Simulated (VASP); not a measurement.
# Hf3Ti: structure and properties in VASP, part 3 of 6

Wanted: the relaxed cell of Hf3Ti and its properties. The cell is invented: other elements were put on sites of a known structure type. It may not be a known or stable phase.

VASP 6.6.1, plane waves and PAW; the level of theory is named at each step.

Still holding for the runs below: The k-mesh is coarse for a metal.

So far. Step 2 (Rough relaxation of the start cell): It ends with a largest force of 0.028 eV/Å and a pressure of -0.13 GPa. Step 3 (Full relaxation (PBEsol)): It ends with a largest force of 0.004 eV/Å and a pressure of 0.02 GPa. The relaxed cell has a = 3.101, c = 9.802 Å (conventional setting).

## 4. Density, ELF and potential (PBEsol)

Level of this step: PBEsol; plane waves and PAW (Hf_pv, Ti_sv); invented cell (VASP).

The relaxed cell gets a fresh self-consistent run, on a basis set for its own volume, to fix the density and to check the remaining stress.

The input, INCAR:

```
SYSTEM = Hf3Ti
PREC = Accurate
ENCUT = 400
EDIFF = 1E-06
NELM = 100
ISMEAR = 1
SIGMA = 0.2
LREAL = .FALSE.
ALGO = Normal
GGA = PS
NBANDS = 27
LORBIT = 11
LWAVE = .FALSE.
LCHARG = .TRUE.
ISIF = 2
LELF = .TRUE.
LVHAR = .TRUE.
```

The input, POSCAR:

```
Hf3Ti
1.0
    3.1007638671      0.0000000000      0.0000000000
   -1.5503819285      2.6853402810      0.0000000000
    0.0000000000      0.0000000000      9.8015148450
Hf Ti
3 1
Direct
    0.3333333300      0.6666666700      0.5000000000
    0.0000000000      0.0000000000      0.7596028180
    0.0000000000      0.0000000000      0.2403971820
    0.3333333300      0.6666666700      0.0000000000
```

The input, KPOINTS:

```
Automatic mesh
0
Gamma
7 7 2
0 0 0
```

PAW data sets: Hf_pv and Ti_sv (PBE family, release 64).

On the command line:

```console
mpirun -np 2 vasp_std
```

The log of the run:

```text
[banner, memory and clock lines left out]
running    2 mpi-ranks, on    1 nodes
 distrk:  each k-point on    2 cores,    1 groups
 distr:  one band on    1 cores,    2 groups

 POSCAR found type information on POSCAR HfTi
 POSCAR found :  2 types and       4 ions
 [... a notice as in an earlier step ...]

 LDA part: xc-table for (Slater+PW92), standard interpolation
|                                                                             |
|           W    W    AA    RRRRR   N    N  II  N    N   GGGG   !!!           |
|           W    W   A  A   R    R  NN   N  II  NN   N  G    G  !!!           |
|           W    W  A    A  R    R  N N  N  II  N N  N  G       !!!           |
|           W WW W  AAAAAA  RRRRR   N  N N  II  N  N N  G  GGG   !            |
|           WW  WW  A    A  R   R   N   NN  II  N   NN  G    G                |
|           W    W  A    A  R    R  N    N  II  N    N   GGGG   !!!           |
|                                                                             |
|     The number of bands has been changed from the values supplied in        |
|     The orbitals not found in the WAVECAR file will be initialized with     |
|     random numbers, which is usually adequate. For correlated               |
|     calculations, however, you should redo the groundstate calculation.     |
|     I found NBANDS = 27. Now, NBANDS = 28.                                  |
|                                                                             |

 POSCAR, INCAR and KPOINTS ok, starting setup
 FFT: planning ... GRIDC
 FFT: planning ... GRID_SOFT
 FFT: planning ... GRID
 WAVECAR not read
 entering main loop
       N       E                     dE             d eps       ncg     rms          rms(c)
DAV:   1     0.269746455881E+03    0.26975E+03   -0.19837E+04   896   0.130E+03
DAV:   2    -0.139802994484E+02   -0.28373E+03   -0.27658E+03   964   0.383E+02
DAV:   3    -0.407814915769E+02   -0.26801E+02   -0.25723E+02  1528   0.851E+01
DAV:   4    -0.424771116199E+02   -0.16956E+01   -0.16826E+01  1188   0.173E+01
DAV:   5    -0.425391548874E+02   -0.62043E-01   -0.61969E-01  1304   0.306E+00    0.903E+01
DAV:   6    -0.436302014362E+02   -0.10910E+01   -0.33567E+01  1268   0.363E+01    0.267E+01
DAV:   7    -0.647136293287E+02   -0.21083E+02   -0.42601E+02  1380   0.869E+01    0.633E+01
DAV:   8    -0.545820168191E+02    0.10132E+02   -0.53753E+01  1064   0.206E+01    0.480E+01
DAV:   9    -0.473658098966E+02    0.72162E+01   -0.81111E+00  1312   0.125E+01    0.325E+01
DAV:  10    -0.421908345570E+02    0.51750E+01   -0.73457E+00  1404   0.116E+01    0.180E+01
DAV:  11    -0.407313845171E+02    0.14595E+01   -0.17758E+00  1440   0.112E+01    0.136E+01
DAV:  12    -0.404626981307E+02    0.26869E+00   -0.21537E-01  1284   0.316E+00    0.118E+01
DAV:  13    -0.404991998677E+02   -0.36502E-01   -0.10505E-02  1160   0.717E-01    0.120E+01
DAV:  14    -0.404141206085E+02    0.85079E-01   -0.10222E-02  1304   0.815E-01    0.114E+01
DAV:  15    -0.397294456006E+02    0.68468E+00   -0.49789E+00  1296   0.149E+01    0.363E+00
DAV:  16    -0.397432205998E+02   -0.13775E-01   -0.13577E+00  1236   0.559E+00    0.350E+00
DAV:  18    -0.397062048115E+02   -0.61949E-02   -0.15233E-02  1120   0.840E-01    0.184E+00
DAV:  19    -0.396984714426E+02    0.77334E-02   -0.56003E-02  1304   0.112E+00    0.600E-01
DAV:  20    -0.396983246191E+02    0.14682E-03   -0.45144E-03  1188   0.389E-01    0.582E-01
DAV:  21    -0.396983089597E+02    0.15659E-04   -0.93142E-04  1200   0.214E-01    0.495E-01
DAV:  22    -0.396978510926E+02    0.45787E-03   -0.14110E-03  1312   0.263E-01    0.190E-01
DAV:  23    -0.396979061799E+02   -0.55087E-04   -0.11151E-03  1488   0.189E-01    0.126E-01
DAV:  24    -0.396978240783E+02    0.82102E-04   -0.31601E-04  1268   0.937E-02    0.617E-02
DAV:  25    -0.396978168162E+02    0.72621E-05   -0.10967E-04  1232   0.647E-02    0.438E-02
DAV:  26    -0.396978124897E+02    0.43264E-05   -0.27699E-05  1196   0.325E-02    0.145E-02
DAV:  27    -0.396978125158E+02   -0.26093E-07   -0.13521E-06   796   0.773E-03
   1 F= -.39697813E+02 E0= -.39698706E+02  d E =0.268070E-02
```

Wall time 12 s (2 MPI ranks of Intel Xeon 6975P-C (Granite Rapids), shared host); peak memory 0.27 GiB.

Parts of OUTCAR (step 4):

```text
  LATTYP: Found a hexagonal cell.
 ALAT       =     3.1007638671
 C/A-ratio  =     3.1610000842

The static configuration has the point symmetry D_3h.

 Found     16 irreducible k-points:

   k-points           NKPTS =     16   k-points in BZ     NKDIM =     16   number of bands    NBANDS=     28

   ENCUT  =  400.0 eV  29.40 Ry    5.42 a.u.   5.06  5.06 15.98*2*pi/ulx,y,z

   NELECT =      42.0000    total number of electrons

 E-fermi :   5.7945

 k-point     1 :       0.0000    0.0000    0.0000
  band No.  band energies     occupation
    ...
     15       0.1639      2.00000
     16       0.7686      2.00000
     17       2.3490      2.00000
     18       5.7623      1.26875
     19       5.8406      0.62157
     20       6.3370     -0.00085
     21       6.3370     -0.00085
     22       6.5689     -0.00000
     23       6.5689     -0.00000
     24       6.6821     -0.00000
    ...

 k-point     2 :       0.1429   -0.0000    0.0000
  band No.  band energies     occupation
    ...
     17       2.8388      2.00000
     18       5.3862      2.01395
     19       5.3910      2.01509
     20       5.7583      1.30132
     21       5.8356      0.66067
     22       6.3801     -0.00028
     23       6.5817     -0.00000
     24       6.6478     -0.00000
     25       6.7657     -0.00000
     26       7.0248     -0.00000
    ...

  Total        0.0306716      0.0306716      0.0460919      0.0000000      0.0000000      0.0000000
  in kB        0.6021247      0.6021247      0.9048446      0.0000000      0.0000000      0.0000000
  external PRESSURE =       0.7030314 kB  Pullay stress =       0.0000000 kB

  energy-cutoff  :      400.00
  volume of cell :       81.61
      direct lattice vectors                 reciprocal lattice vectors
     3.100763867  0.000000000  0.000000000     0.322501178  0.186196141  0.000000000
    -1.550381929  2.685340281  0.000000000     0.000000000  0.372392284  0.000000000
     0.000000000  0.000000000  9.801514845     0.000000000  0.000000000  0.102025046

 POSITION                                       TOTAL-FORCE (eV/Angst)
 -----------------------------------------------------------------------------------
     -0.00000      1.79023      4.90076         0.000000      0.000000      0.000000
      0.00000      0.00000      7.44526         0.000000     -0.000000      0.004339
      0.00000      0.00000      2.35626         0.000000     -0.000000     -0.004339
     -0.00000      1.79023      0.00000        -0.000000      0.000000      0.000000
 -----------------------------------------------------------------------------------
    total drift:                                0.000034     -0.000020     -0.000000

  FREE ENERGIE OF THE ION-ELECTRON SYSTEM (eV)
  ---------------------------------------------------
  free  energy   TOTEN  =       -39.6978125158 eV

  energy  without entropy=      -39.7004932203  energy(sigma->0) =      -39.69870608

 total charge
# of ion       s       p       d       tot
------------------------------------------
    1        0.407   6.406   1.628   8.441
    2        0.411   6.416   1.624   8.450
    3        0.411   6.416   1.624   8.450
    4        2.234   6.112   1.863  10.209
--------------------------------------------------
tot          3.463  25.350   6.738  35.550

[... 3 parts as in an earlier step ...]

[... 6 further parts left out ...]
```

Numbers from this step:

```
SCF cycles : 27
bands      : 28
pressure   : 0.07030 GPa
```

Valence electrons inside each PAW sphere by angular momentum. Sphere charges, by row:

| atom | s (e) | p (e) | d (e) | tot (e) |
| --- | --- | --- | --- | --- |
| Hf1 | 0.407 | 6.406 | 1.628 | 8.441 |
| Hf2 | 0.411 | 6.416 | 1.624 | 8.45 |
| Hf3 | 0.411 | 6.416 | 1.624 | 8.45 |
| Ti4 | 2.234 | 6.112 | 1.863 | 10.21 |

Valence density in the ac plane at fractional y = 0.667, with atoms of Hf and Ti within 0.2 Å of it. It is the smooth field of the valence electrons, not physical close to the nuclei.

Ten steps, logarithmic in the rise over the least value, from '0' (0 e/Å³) to '9' (13 e/Å³), each cell a mean:
```
1357899864200000
0124555532000000
0001111100000000
0000000000001110
1110000001112222
2111000011123333
1100000001122222
0000000000001111
0000011000000000
0012333321000000
1245666653210000
2456777665310001
2356666664310000
0134555442100000
0001122110000000
0000000000000000
1000000000011221
2110000001123333
2111000011123333
1100000000111221
0000011000000000
0012333211000000
0245777653100000
1368999975210000
```
Columns run along a (3.1 Å), rows up along c (9.8 Å). Atoms in or near the plane, at fractional coordinates: Hf at (0.33, 0.50), Ti at (0.33, 0.00).

Electrostatic potential energy in the ac plane at fractional y = 0.667, with atoms of Hf and Ti within 0.2 Å of it. With pseudopotentials it is smooth inside the atoms' cores, unlike the true potential.

Values in eV, 24 rows by 16 columns, each cell a mean:
```
 -5 -18 -35 -48 -50 -50 -50 -50 -45 -29 -12  -3  -1   1   0  -1
 -2  -5 -13 -23 -31 -35 -34 -29 -20 -10  -4  -1   0   1   1   0
 -1  -1  -2  -3  -4  -5  -5  -4  -3  -2  -1  -1   0   0   0   0
 -3  -2  -1   0   0   1   1   0   0  -1  -2  -4  -5  -5  -5  -4
 -8  -5  -3   0   1   1   1   1  -1  -3  -6  -9 -11 -11 -11 -10
-10  -7  -4  -1   1   1   1   0  -2  -5  -8 -11 -13 -13 -13 -12
 -8  -6  -3  -1   1   1   1   1  -1  -3  -6  -9 -11 -12 -11 -10
 -4  -2  -1   0   1   1   1   1   0  -1  -2  -4  -5  -6  -6  -5
 -1  -1  -2  -2  -3  -3  -3  -3  -2  -1  -1  -1   0   0   0  -1
 -2  -5  -8 -10 -12 -13 -12 -11 -10  -7  -4  -1   0   1   1   0
 -7 -11 -15 -18 -20 -21 -21 -19 -17 -14 -10  -6  -2  -1  -1  -3
-10 -14 -18 -22 -25 -26 -26 -24 -20 -17 -13  -9  -4  -2  -2  -5
 -9 -13 -17 -20 -23 -24 -24 -22 -19 -16 -12  -8  -3  -1  -2  -4
 -5  -9 -12 -14 -16 -17 -17 -16 -14 -11  -7  -3  -1   0   0  -1
 -1  -2  -4  -6  -7  -8  -8  -7  -5  -4  -2  -1   0   1   1   0
 -2  -1  -1   0   0   0   0   0   0  -1  -1  -2  -2  -3  -2  -2
 -6  -4  -2   0   1   1   1   1   0  -2  -4  -7  -8  -9  -9  -8
-10  -7  -4  -1   1   1   1   0  -2  -4  -8 -11 -12 -13 -13 -12
-10  -7  -4  -1   1   1   1   0  -2  -4  -8 -11 -12 -13 -13 -12
 -6  -4  -2   0   1   1   1   1   0  -2  -4  -6  -8  -9  -9  -8
 -2  -1  -1  -1  -1  -1  -1  -1  -1  -1  -1  -2  -2  -2  -2  -2
 -1  -2  -5  -9 -14 -16 -16 -13  -8  -4  -2  -1   0   1   1   0
 -3 -10 -24 -38 -44 -47 -46 -43 -34 -20  -7  -2   0   1   1  -1
 -6 -22 -40 -50 -50 -50 -50 -50 -50 -35 -16  -4  -1   0   0  -2
```
Columns run along a (3.1 Å; values clipped at the 3rd and 97th percentile), rows up along c (9.8 Å). Atoms in or near the plane, at fractional coordinates: Hf at (0.33, 0.50), Ti at (0.33, 0.00).

ELF in the ac plane at fractional y = 0.667, with atoms of Hf and Ti within 0.2 Å of it. It is the smooth field of the valence electrons, not physical close to the nuclei.

Values, 24 rows by 16 columns, each cell a mean:
```
0.13 0.19 0.35 0.60 0.81 0.88 0.87 0.76 0.52 0.29 0.16 0.13 0.23 0.36 0.33 0.19
0.18 0.13 0.16 0.23 0.33 0.39 0.37 0.30 0.21 0.14 0.13 0.22 0.37 0.46 0.45 0.32
0.30 0.26 0.23 0.23 0.25 0.26 0.26 0.25 0.23 0.24 0.27 0.32 0.35 0.37 0.36 0.34
0.22 0.29 0.39 0.51 0.58 0.61 0.61 0.57 0.48 0.36 0.26 0.20 0.19 0.19 0.19 0.20
0.21 0.22 0.32 0.50 0.66 0.73 0.72 0.63 0.45 0.27 0.19 0.21 0.26 0.29 0.29 0.25
0.26 0.22 0.28 0.44 0.63 0.71 0.70 0.59 0.38 0.23 0.21 0.27 0.35 0.40 0.39 0.34
0.21 0.21 0.29 0.46 0.63 0.70 0.69 0.59 0.41 0.24 0.18 0.21 0.26 0.30 0.30 0.26
0.20 0.27 0.37 0.50 0.60 0.64 0.63 0.58 0.47 0.34 0.23 0.19 0.18 0.18 0.19 0.19
0.32 0.31 0.31 0.32 0.34 0.35 0.35 0.33 0.32 0.31 0.31 0.33 0.34 0.35 0.35 0.34
0.23 0.17 0.20 0.28 0.36 0.41 0.40 0.34 0.25 0.18 0.18 0.27 0.40 0.47 0.45 0.36
0.18 0.28 0.41 0.44 0.39 0.34 0.35 0.41 0.44 0.37 0.23 0.17 0.26 0.37 0.35 0.22
0.25 0.43 0.48 0.28 0.06 0.01 0.02 0.12 0.36 0.49 0.37 0.20 0.20 0.28 0.26 0.18
0.22 0.38 0.47 0.37 0.18 0.10 0.11 0.24 0.42 0.46 0.32 0.19 0.21 0.31 0.29 0.19
0.18 0.19 0.30 0.41 0.46 0.48 0.48 0.45 0.38 0.26 0.17 0.20 0.33 0.43 0.41 0.28
0.30 0.23 0.21 0.23 0.27 0.30 0.30 0.26 0.22 0.21 0.25 0.33 0.41 0.45 0.44 0.38
0.27 0.31 0.38 0.44 0.49 0.51 0.51 0.48 0.43 0.36 0.30 0.26 0.24 0.24 0.24 0.25
0.18 0.22 0.33 0.49 0.63 0.68 0.68 0.60 0.45 0.28 0.19 0.17 0.19 0.22 0.21 0.20
0.25 0.21 0.27 0.44 0.62 0.70 0.69 0.59 0.38 0.22 0.20 0.25 0.33 0.37 0.36 0.31
0.25 0.22 0.29 0.47 0.65 0.73 0.71 0.61 0.40 0.24 0.20 0.25 0.32 0.37 0.36 0.31
0.20 0.24 0.36 0.53 0.66 0.71 0.70 0.64 0.49 0.31 0.21 0.18 0.20 0.21 0.21 0.20
0.27 0.31 0.35 0.39 0.42 0.43 0.43 0.41 0.38 0.34 0.30 0.27 0.25 0.25 0.25 0.26
0.26 0.18 0.15 0.18 0.22 0.25 0.24 0.21 0.17 0.16 0.20 0.29 0.40 0.45 0.44 0.37
0.14 0.14 0.23 0.38 0.55 0.64 0.62 0.50 0.33 0.19 0.13 0.16 0.30 0.42 0.40 0.25
0.14 0.23 0.44 0.74 0.92 0.96 0.95 0.88 0.65 0.36 0.19 0.13 0.20 0.32 0.30 0.16
```
Columns run along a (3.1 Å), rows up along c (9.8 Å). Atoms in or near the plane, at fractional coordinates: Hf at (0.33, 0.50), Ti at (0.33, 0.00).

In this run the pressure is 0.07 GPa, small enough to go on.

(Continued in part 4 of 6.)

[Lines on the potential files, build, host, timing and source positions are cut from VASP's logs without a mark.]

[Logs are printed without paths, hosts, clocks, repeated set-up lines and the standing remarks that a program may print on its own settings, such as how far it seeks lower states.]

[Hosts, paths, dates, database ids (printed as entryN), source tags and the programs' standing remarks are cut or masked in the printed files.]

[A measured line is paired with the nearest computed mode of its activity, which favours agreement.]

[In band tables of VASP the shares of atoms and orbitals are scaled to a sum of 1 inside the atoms' spheres.]
